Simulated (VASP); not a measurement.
# CrB2 (P6/mmm) in VASP: notebook

The runs below take CrB2 through single point, with PBEsol.

Program: VASP 6.6.1. These are calculated values, not measurements. Logs are shortened: lines on timing, memory, paths and dates and some standing lists are left out, and cuts for length are marked.

## 1. The cell of the first run

It takes space group P6/mmm (No. 191, hexagonal). Conventional cell: a = 2.986 Å, b = 2.986 Å, c = 2.878 Å, α = 90.00°, β = 90.00°, γ = 120.00°. Within 3.0 Å of Cr (site symmetry 6/mmm) lie 12 B at 2.25 Å and 8 Cr at 2.88 to 2.99 Å. Within 2.3 Å of B (site symmetry -6m2) lie 3 B at 1.72 Å and 6 Cr at 2.25 Å.

## 2. Single point, PBEsol, collinear spin, antiferromagnetic start

Input file INCAR:

```
PREC = Accurate
ENCUT = 500
EDIFF = 1E-6
ISMEAR = 0
SIGMA = 0.1
LREAL = False
LASPH = True
NELM = 200
ALGO = Normal
ISIF = 2
LWAVE = False
LCHARG = False
ISPIN = 2
MAGMOM = 1.27 -1.27 0 0 0 0
LORBIT = 11
LMAXMIX = 4
GGA = PS
NBANDS = 31
GGA_COMPAT = False
```

Input file KPOINTS:

```
regular mesh
0
Gamma
  9 9 4
```

Input file POSCAR:

```
CrB2
1.0
    2.9856057761      0.0000000000      0.0000000000
   -1.4928028880      2.5856104477      0.0000000000
    0.0000000000      0.0000000000      5.7564710092
Cr B
2 4
Direct
    0.0000000000      0.0000000000      0.0000000000
    0.0000000000      0.0000000000      0.5000000000
    0.3333333333      0.6666666667      0.2499995568
    0.6666666667      0.3333333333      0.2499995568
    0.3333333333      0.6666666667      0.7500004432
    0.6666666667      0.3333333333      0.7500004432
```

Potentials or basis: VASP PAW PBE potentials, release 64 (Cr_pv, B).

Run with:

```sh
> cat potpaw_PBE.64/Cr_pv/POTCAR potpaw_PBE.64/B/POTCAR > POTCAR
> mpirun -np 1 vasp_std > vasp.out
```

OUTCAR:

```text
PREC = Accurate
   ENCUT = 500
   EDIFF = 1E-6
   ISMEAR = 0
   LREAL = False
   LASPH = True
   NELM = 200
   ISIF = 2
   ISPIN = 2
   LORBIT = 11
   GGA = PS

 ion  position               nearest neighbor table
   1  0.000  0.000  0.000-   3 2.25   4 2.25   5 2.25   6 2.25   3 2.25   5 2.25   4 2.25   6 2.25
                             4 2.25   6 2.25   3 2.25   5 2.25   2 2.88   2 2.88
   2  0.000  0.000  0.500-   3 2.25   4 2.25   5 2.25   6 2.25   3 2.25   5 2.25   4 2.25   6 2.25
                             4 2.25   6 2.25   3 2.25   5 2.25   1 2.88   1 2.88
   3  0.333  0.667  0.250-   4 1.72   4 1.72   4 1.72   1 2.25   1 2.25   1 2.25   2 2.25   2 2.25
                             2 2.25
   4  0.667  0.333  0.250-   3 1.72   3 1.72   3 1.72   1 2.25   1 2.25   1 2.25   2 2.25   2 2.25
                             2 2.25
   5  0.333  0.667  0.750-   6 1.72   6 1.72   6 1.72   1 2.25   1 2.25   1 2.25   2 2.25   2 2.25
                             2 2.25
   6  0.667  0.333  0.750-   5 1.72   5 1.72   5 1.72   1 2.25   1 2.25   1 2.25   2 2.25   2 2.25
                             2 2.25

  LATTYP: Found a hexagonal cell.
 ALAT       =     2.9856057761
 C/A-ratio  =     1.9280747161

  Lattice vectors:

 A1 = (   2.9856057761,   0.0000000000,   0.0000000000)
 A2 = (  -1.4928028880,   2.5856104477,   0.0000000000)
 A3 = (   0.0000000000,   0.0000000000,   5.7564710092)

Analysis of symmetry for initial positions (statically):
=====================================================================
 Subroutine PRICEL returns following result:

  LATTYP: Found a hexagonal cell.
 ALAT       =     2.9856057761
 C/A-ratio  =     0.9640373581

  Lattice vectors:

 A1 = (   2.9856057761,   0.0000000000,   0.0000000000)
 A2 = (  -1.4928028880,   2.5856104477,   0.0000000000)
 A3 = (   0.0000000000,   0.0000000000,   2.8782355046)

   2 primitive cells build up your supercell.

 Routine SETGRP: Setting up the symmetry group for a
 hexagonal supercell.

 Subroutine GETGRP returns: Found 24 space group operations
 (whereof 24 operations were pure point group operations)
 out of a pool of 24 trial point group operations.

The static configuration has the point symmetry D_6h.

Analysis of symmetry for dynamics (positions and initial velocities):
=====================================================================
 Subroutine PRICEL returns following result:

  LATTYP: Found a hexagonal cell.
 ALAT       =     2.9856057761
 C/A-ratio  =     0.9640373581

  Lattice vectors:

 A1 = (   2.9856057761,   0.0000000000,   0.0000000000)
 A2 = (  -1.4928028880,   2.5856104477,   0.0000000000)
 A3 = (   0.0000000000,   0.0000000000,   2.8782355046)

   2 primitive cells build up your supercell.

 Routine SETGRP: Setting up the symmetry group for a
 hexagonal supercell.

 Subroutine GETGRP returns: Found 24 space group operations
 (whereof 24 operations were pure point group operations)
 out of a pool of 24 trial point group operations.

The dynamic configuration has the point symmetry D_6h.

Analysis of structural, dynamic, and magnetic symmetry:
=====================================================================
 Subroutine PRICEL returns following result:

  LATTYP: Found a hexagonal cell.
 ALAT       =     2.9856057761
 C/A-ratio  =     0.9640373581

  Lattice vectors:

 A1 = (   2.9856057761,   0.0000000000,   0.0000000000)
 A2 = (  -1.4928028880,   2.5856104477,   0.0000000000)
 A3 = (   0.0000000000,   0.0000000000,   2.8782355046)

   2 primitive cells build up your supercell.

 Routine SETGRP: Setting up the symmetry group for a
 hexagonal supercell.

 Subroutine GETGRP returns: Found 24 space group operations
 (whereof 24 operations were pure point group operations)
 out of a pool of 24 trial point group operations.

The overall configuration has the point symmetry D_6h.

 Subroutine INISYM returns: Found 24 space group operations
 (whereof 24 operations are pure point group operations),
 and found     2 'primitive' translations

----------------------------------------------------------------------------------------

                                     Primitive cell

  volume of cell :      22.2189

  direct lattice vectors                    reciprocal lattice vectors
     2.985605776  0.000000000  0.000000000     0.334940402  0.193377931  0.000000000
    -1.492802888  2.585610448  0.000000000     0.000000000  0.386755863  0.000000000
     0.000000000  0.000000000  2.878235505     0.000000000  0.000000000  0.347435086

  length of vectors
     2.985605776  2.985605776  2.878235505     0.386755863  0.386755863  0.347435086

  position of ions in fractional coordinates (direct lattice)
     0.000000000  0.000000000  0.000000000
     0.333333333  0.666666667  0.499999114
     0.666666667  0.333333333  0.499999114

  ion indices of the primitive-cell ions
   primitive index   ion index
                 1           1
                 2           3
                 3           4

----------------------------------------------------------------------------------------

 KPOINTS: regular mesh

Automatic generation of k-mesh.
 Grid dimensions read from file:
 generate k-points for:    9    9    4

 Generating k-lattice:

  Cartesian coordinates                     Fractional coordinates (reciprocal lattice)
     0.037215600  0.021486437  0.000000000     0.111111111  0.000000000  0.000000000
     0.000000000  0.042972874  0.000000000     0.000000000  0.111111111  0.000000000
     0.000000000  0.000000000  0.043429386     0.000000000  0.000000000  0.250000000

  Length of vectors
     0.042972874  0.042972874  0.043429386

  Shift w.r.t. Gamma in fractional coordinates (k-lattice)
     0.000000000  0.000000000  0.000000000

 Subroutine IBZKPT returns following result:
 ===========================================

 Found     36 irreducible k-points:

 Following reciprocal coordinates:
            Coordinates               Weight
  0.000000  0.000000  0.000000      1.000000
  0.111111 -0.000000  0.000000      6.000000
  0.222222  0.000000  0.000000      6.000000
  0.333333  0.000000  0.000000      6.000000
  0.444444  0.000000  0.000000      6.000000
  0.111111  0.111111  0.000000      6.000000
[... 16 lines left out ...]
  0.333333  0.222222  0.250000     24.000000
  0.333333  0.333333  0.250000      4.000000
 [... further k-points ...]
   k-points           NKPTS =     36   k-points in BZ     NKDIM =     36   number of bands    NBANDS=     31
   number of dos      NEDOS =    301   number of ions     NIONS =      6
   total plane-waves  NPLWV =  24192
   dimension x,y,z NGX =    24 NGY =   24 NGZ =   42
   dimension x,y,z NGXF=    48 NGYF=   48 NGZF=   84
   ions per type =               2   4
   NGX,Y,Z   is equivalent  to a cutoff of  13.36, 13.36, 12.13 a.u.
   NGXF,Y,Z  is equivalent  to a cutoff of  26.73, 26.73, 24.26 a.u.
 SYSTEM =  unknown system
   PREC   = accura    normal or accurate (medium, high low for compatibility)
   ISTART =      0    job   : 0-new  1-cont  2-samecut
   ICHARG =      2    charge: 1-file 2-atom 10-const
   ISPIN  =      2    spin polarized calculation?
   LNONCOLLINEAR =      F non collinear calculations
   LSORBIT =      F    spin-orbit coupling
   LASPH  =      T    aspherical Exc in radial PAW
   ENCUT  =  500.0 eV  36.75 Ry    6.06 a.u.   5.44  5.44 10.50*2*pi/ulx,y,z
   NELM   =    200;   NELMIN=  2; NELMDL= -5     # of ELM steps
   EDIFF  = 0.1E-05   stopping-criterion for ELM
   LREAL  =      F    real-space projection
   EDIFFG = 0.1E-04   stopping-criterion for IOM
   NSW    =      0    number of steps for IOM
   IBRION =     -1    ionic relax: 0-MD 1-quasi-New 2-CG
   NFREE  =      0    steps in history (QN), initial steepest desc. (CG)
   ISIF   =      2    stress and relaxation
   ISYM   =      2    0-nonsym 1-usesym 2-fastsym
   POTIM  = 0.5000    time-step for ionic-motion
   TEBEG  =    0.0;   TEEND  =   0.0 temperature during run
   PSTRESS=    0.0 pullay stress
   NELECT =      36.0000    total number of electrons
   NUPDOWN=      -1.0000    fix difference up-down
   EMIN   =  10.00;   EMAX   =-10.00  energy-range for DOS
   EFERMI =   0.00;   METHOD = LEGACY
   ISMEAR =     0;   SIGMA  =   0.10  broadening in eV -4-tet -1-fermi 0-gaus
   EFERMI_NEDOS =   21; number of points for ismear=-14 and -15
   IALGO  =     38    algorithm
   IMIX   =      4    mixing-type and parameters
     AMIX     =   0.40;   BMIX     =  1.00
     AMIX_MAG =   1.60;   BMIX_MAG =  1.00
  volume/ion in A,a.u.               =       7.41        49.98
  Fermi-wavevector in a.u.,A,eV,Ry     =   1.526131  2.883969 31.688985  2.329075
  Thomas-Fermi vector in A             =   2.634206
   LORBIT       =     11    0 simple, 1 ext, 2 COOP (PROOUT), +10 PAW based schemes
   GGA     = PS    functional components
   LHFCALC =     F    Hartree Fock is set to
   AEXX    =    0.0000 exact exchange contribution
   IVDW    =     0    specifies the selected vdW correction
   LEPSILON=     F    determine dielectric tensor
   LRPA    =     F    only Hartree local field effects (RPA)
 spin polarized calculation
 Gauss-broadening in eV      SIGMA  =   0.10
  energy-cutoff  :      500.00
  volume of cell :       44.44
 maximum number of plane-waves:      1160
 NGX is ok and might be reduce to    24
   NGX = 11   NGY = 11   NGZ = 21

 number of electron      35.9999977 magnetization       0.0000000

 Free energy of the ion-electron system (eV)
  ---------------------------------------------------
  ext. energy  EPLUGINS =         0.00000000
  ---------------------------------------------------
  free energy    TOTEN  =       -50.94553643 eV

  energy without entropy =      -50.91642085  energy(sigma->0) =      -50.93097864

 E-fermi :  11.1063     XC(G=0): -13.5938

 val. band max:       11.0992674971   @ k =   0.2222   0.1111   0.5000
 cond. band min:      11.1222470259   @ k =   0.0000   0.0000   0.5000
 fundamental gap:      0.0229795287
 Fermi energy:        11.1062893939

 spin component 1

 k-point     1 :       0.0000    0.0000    0.0000
  band No.  band energies     occupation
      1     -33.0263      1.00000
      2     -32.6857      1.00000
      3     -32.6857      1.00000
      4     -31.8809      1.00000
      5     -31.5034      1.00000
      6     -31.5034      1.00000
[... 22 lines left out ...]
     29      17.4674      0.00000
     30      19.0558      0.00000
[... 728 lines left out ...]
  band No.  band energies     occupation
      1     -32.9897      1.00000
      2     -32.8038      1.00000
      3     -32.8038      1.00000
      4     -31.8499      1.00000
      5     -31.6291      1.00000
      6     -31.6291      1.00000
[... 22 lines left out ...]
     29      19.0572      0.00000
     30      21.4092      0.00000

 [... further k-points ...]

 spin component 2

 k-point     1 :       0.0000    0.0000    0.0000
  band No.  band energies     occupation
      1     -33.0260      1.00000
      2     -32.6854      1.00000
      3     -32.6854      1.00000
      4     -31.8812      1.00000
      5     -31.5037      1.00000
      6     -31.5037      1.00000
[... 22 lines left out ...]
     29      17.4674      0.00000
     30      19.0555      0.00000
[... 728 lines left out ...]
  band No.  band energies     occupation
      1     -32.9894      1.00000
      2     -32.8035      1.00000
      3     -32.8035      1.00000
      4     -31.8502      1.00000
      5     -31.6294      1.00000
      6     -31.6294      1.00000
[... 22 lines left out ...]
     29      19.0569      0.00000
     30      21.4092      0.00000

 [... further k-points ...]

 [bands above 30 left out]

------------------------ aborting loop because EDIFF is reached ----------------------------------------

  FORCE on cell =-STRESS in cart. coord.  units (eV):
  Direction    XX          YY          ZZ          XY          YZ          ZX
  --------------------------------------------------------------------------------------
  -------------------------------------------------------------------------------------
  Total        0.0971652      0.0971652     -0.0828999      0.0000000      0.0000000      0.0000000
  in kB        3.5032372      3.5032372     -2.9889090      0.0000000      0.0000000      0.0000000
  external PRESSURE =       1.3391885 kB  Pullay stress =       0.0000000 kB

 VOLUME and BASIS-vectors are now :
 -----------------------------------------------------------------------------
  energy-cutoff  :      500.00
  volume of cell :       44.44
      direct lattice vectors                 reciprocal lattice vectors
     2.985605776  0.000000000  0.000000000     0.334940402  0.193377931  0.000000000
    -1.492802888  2.585610448  0.000000000     0.000000000  0.386755863  0.000000000
     0.000000000  0.000000000  5.756471009     0.000000000  0.000000000  0.173717543

 POSITION                                       TOTAL-FORCE (eV/Angst)
 -----------------------------------------------------------------------------------
      0.00000      0.00000      0.00000         0.000000     -0.000000     -0.000000
      0.00000      0.00000      2.87824         0.000000     -0.000000      0.000000
     -0.00000      1.72374      1.43912         0.000000     -0.000000     -0.000000
      1.49280      0.86187      1.43912        -0.000000      0.000000     -0.000000
     -0.00000      1.72374      4.31736         0.000000     -0.000000     -0.000000
      1.49280      0.86187      4.31736        -0.000000      0.000000     -0.000000
 -----------------------------------------------------------------------------------
    total drift:                               -0.000000      0.000000      0.000000

  FREE ENERGIE OF THE ION-ELECTRON SYSTEM (eV)
  ---------------------------------------------------
  free  energy   TOTEN  =       -50.9455364302 eV

  energy  without entropy=      -50.9164208517  energy(sigma->0) =      -50.93097864

 total charge

# of ion       s       p       d       tot
------------------------------------------
    1        0.293   6.396   4.469  11.158
    2        0.293   6.396   4.469  11.158
    3        0.684   1.354   0.000   2.038
    4        0.684   1.354   0.000   2.038
    5        0.684   1.354   0.000   2.038
    6        0.684   1.354   0.000   2.038
--------------------------------------------------
tot          3.321  18.209   8.938  30.468

 magnetization (x)

# of ion       s       p       d       tot
------------------------------------------
    1        0.008   0.009   1.116   1.133
    2       -0.008  -0.009  -1.116  -1.133
    3        0.000   0.000   0.000   0.000
    4        0.000   0.000   0.000   0.000
    5        0.000   0.000   0.000   0.000
    6        0.000   0.000   0.000   0.000
--------------------------------------------------
tot          0.000   0.000   0.000   0.000
```

Run time: 4.6 min. Hardware: 1 thread of Oxide Virtual Turin-like, shared host; peak memory 0.19 GiB.

Results:

```yaml
Free_energy: -50.9455 eV
Pressure: 0.1 GPa
Band_gap_on_the_k_mesh: zero (filled and empty bands overlap)
Net_moment: 0.00 μB per cell
Site_moments: Cr +1.13, -1.13; B +0.00 μB
Valence_electrons_inside_the_program's_atomic_spheres: Cr 11.16; B 2.04
```

Caveat: the antiferromagnetic order is the one typed at the start, and another may lie lower; the PAW data sets were made with another functional, which shifts forces and pressure a little.

[end of part 1 of 2]

The gap in the log of VASP goes by the Fermi energy; the results here count the filled bands.